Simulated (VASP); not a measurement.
# Band-edge properties of K2Te, part 6 of 8

Wanted: where the band edges of K2Te lie, how heavy the carriers are and how strain moves the gap. The start is a cell from a database of measured crystal structures.

VASP 6.6.1, plane waves and PAW; the level of theory is named at each step.

So far, least gap on mesh and path (eV): step 3 (bands on a dense mesh, LDA) 1.97; step 5 (bands with spin-orbit coupling, LDA, spin-orbit coupling) 1.76; step 8 (bands on the mesh of the strain series, LDA) 1.97.

The database entry behind the starting cell differs from later determinations by our own check (0.1 to 0.3 % short, probably kX units), so it need not match the best structure at ambient conditions.

## 9. Strained cell, atoms relaxed, strain hydrostatic -0.5 %

Level of this step: LDA; plane waves and PAW (K_sv, Te) (VASP).

Strain can move atoms inside the cell where symmetry leaves them free, so a relaxation comes before the gap is read.

File INCAR:

```
SYSTEM = K2Te
PREC = Accurate
ENCUT = 400
EDIFF = 1E-06
NELM = 100
ISMEAR = 0
SIGMA = 0.02
LREAL = .FALSE.
ALGO = Normal
GGA = CA
NBANDS = 18
LORBIT = 11
LWAVE = .FALSE.
LCHARG = .FALSE.
KPAR = 4
IBRION = 2
NSW = 30
ISIF = 2
EDIFFG = -0.003
```

File POSCAR:

```
K2Te
1.0
    0.0000000000      4.0556200000      4.0556200000
    4.0556200000      0.0000000000      4.0556200000
    4.0556200000      4.0556200000      0.0000000000
K Te
2 1
Direct
    0.2500000000      0.2500000000      0.2500000000
    0.7500000000      0.7500000000      0.7500000000
    0.0000000000      0.0000000000      0.0000000000
```

File KPOINTS:

```
Automatic mesh
0
Gamma
6 6 6
0 0 0
```

Potentials, in the order of the species: K_sv and Te (LDA family, release 64).

Run with:

```sh
mpirun -np 4 vasp_std
```

What it wrote:

```text
[... set-up lines as in an earlier step ...]
 entering main loop
       N       E                     dE             d eps       ncg     rms          rms(c)
DAV:   1     0.134222706849E+03    0.13422E+03   -0.90707E+03   584   0.895E+02
DAV:   2     0.128639744713E+01   -0.13294E+03   -0.13017E+03   636   0.288E+02
DAV:   3    -0.956802120057E+01   -0.10854E+02   -0.10823E+02  1074   0.626E+01
DAV:   4    -0.988572146727E+01   -0.31770E+00   -0.31751E+00   824   0.998E+00
DAV:   5    -0.990243523795E+01   -0.16714E-01   -0.16713E-01   934   0.153E+00    0.492E+00
DAV:   6    -0.933047199137E+01    0.57196E+00   -0.11992E+00   632   0.318E+00    0.390E+00
DAV:   7    -0.922745589620E+01    0.10302E+00   -0.67869E-01   724   0.224E+00    0.207E+00
DAV:   8    -0.923199663768E+01   -0.45407E-02   -0.10495E-01   700   0.144E+00    0.426E-01
DAV:   9    -0.922925184268E+01    0.27448E-02   -0.18084E-02   932   0.438E-01    0.161E-01
DAV:  10    -0.923007856703E+01   -0.82672E-03   -0.14326E-03   716   0.158E-01    0.532E-02
DAV:  11    -0.923016413052E+01   -0.85563E-04   -0.59189E-04   784   0.835E-02    0.318E-02
DAV:  12    -0.923017353580E+01   -0.94053E-05   -0.51533E-05   754   0.232E-02    0.214E-02
DAV:  13    -0.923018296408E+01   -0.94283E-05   -0.10066E-05   516   0.141E-02    0.590E-03
DAV:  14    -0.923018303698E+01   -0.72899E-07   -0.44108E-07   612   0.452E-03
   1 F= -.92301830E+01 E0= -.92301830E+01  d E =-.923018E+01
 curvature:   0.00 expect dE= 0.000E+00 dE for cont linesearch  0.000E+00
 trial: gam= 0.00000 g(F)=  0.229E-48 g(S)=  0.000E+00 ort = 0.000E+00 (trialstep = 0.100E+01)
 search vector abs. value=  0.100E-09
 reached required accuracy - stopping structural energy minimisation
```

It took 4.2 s on 4 MPI ranks of Intel Xeon 6975P-C (Granite Rapids), shared host; peak memory 0.77 GiB.

Parts of OUTCAR (step 9):

```text
   ENCUT  =  400.0 eV  29.40 Ry    5.42 a.u.   9.35  9.35  9.35*2*pi/ulx,y,z

   NELECT =      24.0000    total number of electrons

 E-fermi :  -0.1468

 k-point     1 :       0.0000    0.0000    0.0000
  band No.  band energies     occupation
    ...
      8     -13.1442      2.00000
      9      -8.9452      2.00000
     10      -0.4119      2.00000
     11      -0.4119      2.00000
     12      -0.4119      2.00000
     13       1.6586      0.00000
     14       4.4972      0.00000
     15       4.4972      0.00000
     16       6.0911      0.00000
     17       6.0911      0.00000
    ...

  Total       -0.7937736     -0.7937736     -0.7937736      0.0000000      0.0000000      0.0000000
  in kB       -9.5324704     -9.5324704     -9.5324704      0.0000000      0.0000000      0.0000000
  external PRESSURE =      -9.5324704 kB  Pullay stress =       0.0000000 kB

 POSITION                                       TOTAL-FORCE (eV/Angst)
 -----------------------------------------------------------------------------------
      2.02781      2.02781      2.02781         0.000000      0.000000      0.000000
      6.08343      6.08343      6.08343        -0.000000     -0.000000     -0.000000
      0.00000      0.00000      0.00000        -0.000000     -0.000000     -0.000000
 -----------------------------------------------------------------------------------
    total drift:                                0.000000     -0.000000      0.000000

  FREE ENERGIE OF THE ION-ELECTRON SYSTEM (eV)
  ---------------------------------------------------
  free  energy   TOTEN  =        -9.2301830370 eV

  energy  without entropy=       -9.2301830370  energy(sigma->0) =       -9.23018304

[... 5 parts as in an earlier step ...]

[... 12 further parts left out ...]
```

CONTCAR:

```
K2Te
   1.00000000000000
     0.0000000000000000    4.0556200000000002    4.0556200000000002
     4.0556200000000002    0.0000000000000000    4.0556200000000002
     4.0556200000000002    4.0556200000000002    0.0000000000000000
  K               Te
     2     1
Direct
     0.2500000000000000    0.2500000000000000    0.2500000000000000
     0.7500000000000000    0.7500000000000000    0.7500000000000000
     0.0000000000000000    0.0000000000000000    0.0000000000000000
```

The forces vanish from the start, and no atom moves.

This step gave:

```
SCF cycles                     : 14
bands                          : 18
free energy (TOTEN)            : -9.230 eV
Fermi energy                   : -0.1468 eV
pressure                       : -0.9532 GPa
gap on the k-mesh              : 2.007 eV
least direct gap on the k-mesh : 2.071 eV
```

## 10. Bands of the strained cell, strain hydrostatic -0.5 %

The gap is read at the strained, relaxed geometry.

Changes to INCAR since step 9:

```diff
@@ -10,3 +10,3 @@
 GGA = CA
-NBANDS = 18
+NBANDS = 25
 LORBIT = 11
@@ -15,5 +15,2 @@
 KPAR = 4
-IBRION = 2
-NSW = 30
 ISIF = 2
-EDIFFG = -0.003
```

POSCAR is that of step 9.

KPOINTS is that of step 9.

File KPOINTS_OPT:

```
Line mode
16
Line-mode
Reciprocal
  0.00000000   0.00000000   0.00000000 GAMMA
  0.50000000   0.00000000   0.50000000 X

  0.50000000   0.00000000   0.50000000 X
  0.50000000   0.25000000   0.75000000 W

  0.50000000   0.25000000   0.75000000 W
  0.37500000   0.37500000   0.75000000 K

  0.37500000   0.37500000   0.75000000 K
  0.00000000   0.00000000   0.00000000 GAMMA

  0.00000000   0.00000000   0.00000000 GAMMA
  0.50000000   0.50000000   0.50000000 L

  0.50000000   0.50000000   0.50000000 L
  0.62500000   0.25000000   0.62500000 U

  0.62500000   0.25000000   0.62500000 U
  0.50000000   0.25000000   0.75000000 W

  0.50000000   0.25000000   0.75000000 W
  0.50000000   0.50000000   0.50000000 L

  0.50000000   0.50000000   0.50000000 L
  0.37500000   0.37500000   0.75000000 K

  0.62500000   0.25000000   0.62500000 U
  0.50000000   0.00000000   0.50000000 X
```

Run with:

```sh
mpirun -np 4 vasp_std
```

What it wrote:

```text
[... set-up lines as in an earlier step ...]
 entering main loop
       N       E                     dE             d eps       ncg     rms          rms(c)
DAV:   1     0.126161800931E+03    0.12616E+03   -0.85643E+03   808   0.643E+02
DAV:   2    -0.324572237918E+00   -0.12649E+03   -0.12234E+03   956   0.227E+02
DAV:   3    -0.961394192574E+01   -0.92894E+01   -0.92426E+01  1535   0.414E+01
DAV:   4    -0.988967355747E+01   -0.27573E+00   -0.27557E+00  1104   0.682E+00
DAV:   5    -0.990248770502E+01   -0.12814E-01   -0.12813E-01  1304   0.103E+00    0.493E+00
DAV:   6    -0.932987608943E+01    0.57261E+00   -0.74912E-01   958   0.228E+00    0.387E+00
DAV:   7    -0.922926560686E+01    0.10061E+00   -0.50400E-01  1030   0.168E+00    0.198E+00
DAV:   8    -0.923172643052E+01   -0.24608E-02   -0.78997E-02  1066   0.101E+00    0.387E-01
DAV:   9    -0.923037491117E+01    0.13515E-02   -0.22694E-02   988   0.390E-01    0.142E-01
DAV:  10    -0.923032237479E+01    0.52536E-04   -0.73727E-03   969   0.251E-01    0.609E-02
DAV:  11    -0.923017958119E+01    0.14279E-03   -0.85166E-04  1070   0.916E-02    0.642E-02
DAV:  12    -0.923018097577E+01   -0.13946E-05   -0.11119E-04  1118   0.293E-02    0.140E-02
DAV:  13    -0.923018512247E+01   -0.41467E-05   -0.14736E-05   928   0.993E-03    0.851E-03
DAV:  14    -0.923018305108E+01    0.20714E-05   -0.11680E-05   880   0.859E-03    0.841E-03
DAV:  15    -0.923018312892E+01   -0.77834E-07   -0.11432E-06   760   0.368E-03
   1 F= -.92301831E+01 E0= -.92301831E+01  d E =-.783450E-19
 Start KPOINTS_OPT (optional k-point list driver)
k-point batch [1-16\160]
       N       E                     dE             ncg
DAV:   1    -0.256714885190E+04   -0.69427E+04      800
DAV:   2    -0.459812924114E+04   -0.20310E+04      946
DAV:   3    -0.475245078685E+04   -0.15432E+03     1552
DAV:   4    -0.475717557078E+04   -0.47248E+01     1104
DAV:   5    -0.475745957648E+04   -0.28401E+00     1368
DAV:   6    -0.475746251881E+04   -0.29423E-02     1080
DAV:   7    -0.475746260812E+04   -0.89308E-04     1384
DAV:   8    -0.475746261057E+04   -0.24555E-05     1056
DAV:   9    -0.475746261066E+04   -0.83595E-07      944
[...]
k-point batch [145-160\160]
       N       E                     dE             ncg
DAV:   1    -0.252867685204E+04   -0.11054E+05      808
DAV:   2    -0.459992370030E+04   -0.20712E+04      934
DAV:   3    -0.475994272861E+04   -0.16002E+03     1519
DAV:   4    -0.476531123856E+04   -0.53685E+01     1144
DAV:   5    -0.476551245972E+04   -0.20122E+00     1320
DAV:   6    -0.476551467382E+04   -0.22141E-02     1176
DAV:   7    -0.476551472832E+04   -0.54497E-04     1352
DAV:   8    -0.476551472951E+04   -0.11901E-05     1056
DAV:   9    -0.476551472959E+04   -0.77243E-07      936
```

The job ended after 26 s (4 MPI ranks; peak memory 0.88 GiB; 1.7 min of CPU time).

Parts of OUTCAR (step 10):

```text
   NELECT =      24.0000    total number of electrons

 E-fermi :  -0.2257

 k-point     1 :       0.0000    0.0000    0.0000
  band No.  band energies     occupation
    ...
      8     -13.1441      2.00000
      9      -8.9451      2.00000
     10      -0.4120      2.00000
     11      -0.4120      2.00000
     12      -0.4120      2.00000
     13       1.6584      0.00000
     14       4.4971      0.00000
     15       4.4971      0.00000
     16       6.0910      0.00000
     17       6.0910      0.00000
    ...

  Total       -0.7971941     -0.7971941     -0.7971941     -0.0000000      0.0000000     -0.0000000
  in kB       -9.5735473     -9.5735473     -9.5735473     -0.0000000      0.0000000     -0.0000000
  external PRESSURE =      -9.5735473 kB  Pullay stress =       0.0000000 kB

 POSITION                                       TOTAL-FORCE (eV/Angst)
 -----------------------------------------------------------------------------------
      2.02781      2.02781      2.02781         0.000000     -0.000000      0.000000
      6.08343      6.08343      6.08343        -0.000000      0.000000     -0.000000
      0.00000      0.00000      0.00000         0.000000      0.000000      0.000000
 -----------------------------------------------------------------------------------
    total drift:                                0.000000     -0.000000      0.000000

  FREE ENERGIE OF THE ION-ELECTRON SYSTEM (eV)
  ---------------------------------------------------
  free  energy   TOTEN  =        -9.2301831289 eV

  energy  without entropy=       -9.2301831289  energy(sigma->0) =       -9.23018313

[... 9 parts as in an earlier step ...]

[... 8 further parts left out ...]
```

Numbers from this step:

* SCF cycles: 15
* bands: 25
* Fermi energy: -0.2257 eV
* pressure: -0.9574 GPa
* least gap on mesh and path: 2.006 eV
* least direct gap on mesh and path: 2.070 eV
* valence top at k: 0.3, 0.3, 0.6

Electronic bands along the path, in eV, zero at the valence-band top; v1 is the highest filled band, c1 the lowest empty one:

```
          point     v4     v3     v2     v1    c1    c2    c3    c4
              Γ  -8.60  -0.07  -0.07  -0.07  2.01  4.84  4.84  6.44
0.47 of the way  -8.51  -0.55  -0.04  -0.04  3.18  4.37  5.16  5.19
              X  -8.41  -0.84  -0.02  -0.02  2.98  4.15  5.85  6.31
0.47 of the way  -8.41  -0.75  -0.14  -0.03  3.11  4.34  5.66  6.00
              W  -8.41  -0.46  -0.46  -0.05  3.29  4.92  4.92  5.52
0.47 of the way  -8.41  -0.59  -0.34  -0.03  3.28  4.62  5.27  5.60
              K  -8.42  -0.64  -0.29  -0.01  3.27  4.47  5.64  5.71
0.47 of the way  -8.49  -0.57  -0.14  -0.01  3.52  4.56  4.79  5.43
              Γ  -8.60  -0.07  -0.07  -0.07  2.01  4.84  4.84  6.44
0.53 of the way  -8.52  -0.54  -0.03  -0.03  3.12  4.83  4.83  5.47
              L  -8.46  -0.76   0.00   0.00  3.84  4.52  4.88  4.88
0.53 of the way  -8.44  -0.65  -0.23   0.00  3.75  4.34  5.14  5.23
              U  -8.42  -0.64  -0.29  -0.01  3.27  4.47  5.64  5.71
0.53 of the way  -8.41  -0.59  -0.34  -0.03  3.28  4.62  5.27  5.60
              W  -8.41  -0.46  -0.46  -0.05  3.29  4.92  4.92  5.52
0.47 of the way  -8.43  -0.62  -0.28  -0.01  3.64  4.47  5.14  5.25
              L  -8.46  -0.76   0.00   0.00  3.84  4.52  4.88  4.88
0.47 of the way  -8.44  -0.67  -0.18   0.00  3.84  4.25  5.08  5.21
              K  -8.42  -0.64  -0.29  -0.01  3.27  4.47  5.64  5.71
      jump to U  -8.42  -0.64  -0.29  -0.01  3.27  4.47  5.64  5.71
0.47 of the way  -8.41  -0.78  -0.11  -0.02  3.07  4.27  5.85  6.00
              X  -8.41  -0.84  -0.02  -0.02  2.98  4.15  5.85  6.31
```

Of the projections kept (K, Te), the largest for each band there; the rest of the weight can lie on other orbitals:

```
point       v4       v3       v2       v1       c1       c2       c3       c4
    Γ  Te 0.99  Te 0.93  Te 0.93  Te 0.93  Te 0.57   K 0.90   K 0.90   K 0.70
    X  Te 0.96  Te 0.90  Te 0.91  Te 0.91   K 0.85   K 0.86   K 1.00  Te 0.69
    W  Te 0.96  Te 0.90  Te 0.90  Te 0.91   K 0.71   K 0.67   K 0.67   K 0.79
    K  Te 0.96  Te 0.90  Te 0.90  Te 0.92   K 0.74   K 0.69  Te 0.51   K 0.84
    Γ  Te 0.99  Te 0.93  Te 0.93  Te 0.93  Te 0.57   K 0.90   K 0.90   K 0.70
    L  Te 0.97  Te 0.88  Te 0.93  Te 0.93   K 0.62  Te 0.60   K 0.86   K 0.86
```

For the least gap on mesh and path, step 8 gave 1.97 eV; this run, with strain hydrostatic -0.5 %, gives 2.01 eV.

## 11. Strained cell, atoms relaxed, strain hydrostatic 0.5 %

Changes to INCAR since step 10:

```diff
@@ -10,3 +10,3 @@
 GGA = CA
-NBANDS = 25
+NBANDS = 18
 LORBIT = 11
@@ -15,2 +15,5 @@
 KPAR = 4
+IBRION = 2
+NSW = 30
 ISIF = 2
+EDIFFG = -0.003
```

File POSCAR:

```
K2Te
1.0
    0.0000000000      4.0963800000      4.0963800000
    4.0963800000      0.0000000000      4.0963800000
    4.0963800000      4.0963800000      0.0000000000
K Te
2 1
Direct
    0.2500000000      0.2500000000      0.2500000000
    0.7500000000      0.7500000000      0.7500000000
    0.0000000000      0.0000000000      0.0000000000
```

KPOINTS is that of step 10.

Run with:

```sh
mpirun -np 4 vasp_std
```

What it wrote:

```text
[... set-up lines as in an earlier step ...]
 entering main loop
       N       E                     dE             d eps       ncg     rms          rms(c)
DAV:   1     0.128966045999E+03    0.12897E+03   -0.90616E+03   576   0.896E+02
DAV:   2     0.148289795942E+01   -0.12748E+03   -0.12522E+03   610   0.283E+02
DAV:   3    -0.951044755466E+01   -0.10993E+02   -0.10962E+02  1020   0.632E+01
DAV:   4    -0.986745844595E+01   -0.35701E+00   -0.35682E+00   826   0.104E+01
[...]
DAV:  12    -0.920180039409E+01   -0.11762E-04   -0.62296E-05   762   0.257E-02    0.260E-02
DAV:  13    -0.920181058301E+01   -0.10189E-04   -0.97200E-06   514   0.129E-02    0.634E-03
DAV:  14    -0.920181064689E+01   -0.63881E-07   -0.37705E-07   632   0.403E-03
   1 F= -.92018106E+01 E0= -.92018106E+01  d E =-.920181E+01
[...]
reached required accuracy - stopping structural energy minimisation
```

It took 4.2 s on 4 MPI ranks; peak memory 0.75 GiB.

From OUTCAR (step 11):

```text
  Total       -1.1139055     -1.1139055     -1.1139055     -0.0000000      0.0000000      0.0000000
  in kB      -12.9816003    -12.9816003    -12.9816003     -0.0000000      0.0000000      0.0000000
  external PRESSURE =     -12.9816003 kB  Pullay stress =       0.0000000 kB

 POSITION                                       TOTAL-FORCE (eV/Angst)
 -----------------------------------------------------------------------------------
      2.04819      2.04819      2.04819        -0.000000      0.000000     -0.000000
      6.14457      6.14457      6.14457         0.000000     -0.000000      0.000000
      0.00000      0.00000      0.00000         0.000000     -0.000000      0.000000
 -----------------------------------------------------------------------------------
    total drift:                                0.000000     -0.000000      0.000000

  FREE ENERGIE OF THE ION-ELECTRON SYSTEM (eV)
  ---------------------------------------------------
  free  energy   TOTEN  =        -9.2018106469 eV

  energy  without entropy=       -9.2018106469  energy(sigma->0) =       -9.20181065

[... 2 parts as in an earlier step ...]

[... 2 further parts left out ...]
[key lines of the parts left out:]
E-fermi :  -0.3144
```

The forces vanish from the start, and no atom moves.

## 12. Bands of the strained cell, strain hydrostatic 0.5 %

Changes to INCAR since step 11:

```diff
@@ -10,3 +10,3 @@
 GGA = CA
-NBANDS = 18
+NBANDS = 25
 LORBIT = 11
@@ -15,5 +15,2 @@
 KPAR = 4
-IBRION = 2
-NSW = 30
 ISIF = 2
-EDIFFG = -0.003
```

POSCAR is that of step 11.

KPOINTS is that of step 11.

KPOINTS_OPT is that of step 10.

Run with:

```sh
mpirun -np 4 vasp_std
```

What it wrote:

```text
[... set-up lines as in an earlier step ...]
 entering main loop
       N       E                     dE             d eps       ncg     rms          rms(c)
DAV:   1     0.125770478990E+03    0.12577E+03   -0.85818E+03   800   0.644E+02
DAV:   2    -0.819148109119E-01   -0.12585E+03   -0.12246E+03   949   0.226E+02
DAV:   3    -0.960777294359E+01   -0.95259E+01   -0.94721E+01  1544   0.413E+01
DAV:   4    -0.987121161033E+01   -0.26344E+00   -0.26326E+00  1128   0.673E+00
[...]
DAV:  13    -0.920181207843E+01   -0.25784E-05   -0.28096E-05   872   0.134E-02    0.117E-02
DAV:  14    -0.920181073749E+01    0.13409E-05   -0.93131E-06   912   0.769E-03    0.743E-03
DAV:  15    -0.920181068125E+01    0.56241E-07   -0.67994E-07   736   0.296E-03
   1 F= -.92018107E+01 E0= -.92018107E+01  d E =-.122392E-36
 Start KPOINTS_OPT (optional k-point list driver)
k-point batch [1-16\160]
       N       E                     dE             ncg
DAV:   1    -0.261819240709E+04   -0.71073E+04      808
DAV:   2    -0.464961958470E+04   -0.20314E+04      946
DAV:   3    -0.480617723249E+04   -0.15656E+03     1552
DAV:   4    -0.481077244396E+04   -0.45952E+01     1120
DAV:   5    -0.481102413977E+04   -0.25170E+00     1296
DAV:   6    -0.481102678019E+04   -0.26404E-02     1120
DAV:   7    -0.481102684877E+04   -0.68583E-04     1328
DAV:   8    -0.481102685054E+04   -0.17669E-05     1104
DAV:   9    -0.481102685061E+04   -0.74800E-07      904
[...]
k-point batch [145-160\160]
       N       E                     dE             ncg
DAV:   1    -0.264842157628E+04   -0.11200E+05      800
DAV:   2    -0.465894145161E+04   -0.20105E+04      939
DAV:   3    -0.481458598582E+04   -0.15564E+03     1528
DAV:   4    -0.481934165445E+04   -0.47557E+01     1144
DAV:   5    -0.481954853776E+04   -0.20688E+00     1311
DAV:   6    -0.481955191578E+04   -0.33780E-02     1160
DAV:   7    -0.481955197040E+04   -0.54617E-04     1328
DAV:   8    -0.481955197158E+04   -0.11853E-05     1088
DAV:   9    -0.481955197166E+04   -0.80937E-07      984
```

Elapsed: 27 s, on 4 MPI ranks; peak memory 0.95 GiB; 1.8 min of CPU time.

OUTCAR, selected parts (step 12):

```text
  Total       -1.1165215     -1.1165215     -1.1165215      0.0000000      0.0000000      0.0000000
  in kB      -13.0120870    -13.0120870    -13.0120870      0.0000000      0.0000000      0.0000000
  external PRESSURE =     -13.0120870 kB  Pullay stress =       0.0000000 kB

 POSITION                                       TOTAL-FORCE (eV/Angst)
 -----------------------------------------------------------------------------------
      2.04819      2.04819      2.04819        -0.000000     -0.000000     -0.000000
      6.14457      6.14457      6.14457         0.000000      0.000000      0.000000
      0.00000      0.00000      0.00000        -0.000000     -0.000000     -0.000000
 -----------------------------------------------------------------------------------
    total drift:                                0.000000     -0.000000      0.000000

  FREE ENERGIE OF THE ION-ELECTRON SYSTEM (eV)
  ---------------------------------------------------
  free  energy   TOTEN  =        -9.2018106813 eV

  energy  without entropy=       -9.2018106813  energy(sigma->0) =       -9.20181068

[... 2 parts as in an earlier step ...]

[... 1 further part left out ...]
[key lines of the parts left out:]
E-fermi :  -0.2723
```

The run ends at a pressure of -1.30 GPa.

(Continued in part 7 of 8.)

[Lines on the potential files, build, host, timing and source positions are cut from VASP's logs without a mark.]

[Logs are printed without paths, hosts, clocks, repeated set-up lines and the standing remarks that a program may print on its own settings, such as how far it seeks lower states.]

[Hosts, paths, dates, database ids (printed as entryN), source tags and the programs' standing remarks are cut or masked in the printed files.]

[In band tables of VASP the shares of atoms and orbitals are scaled to a sum of 1 inside the atoms' spheres.]
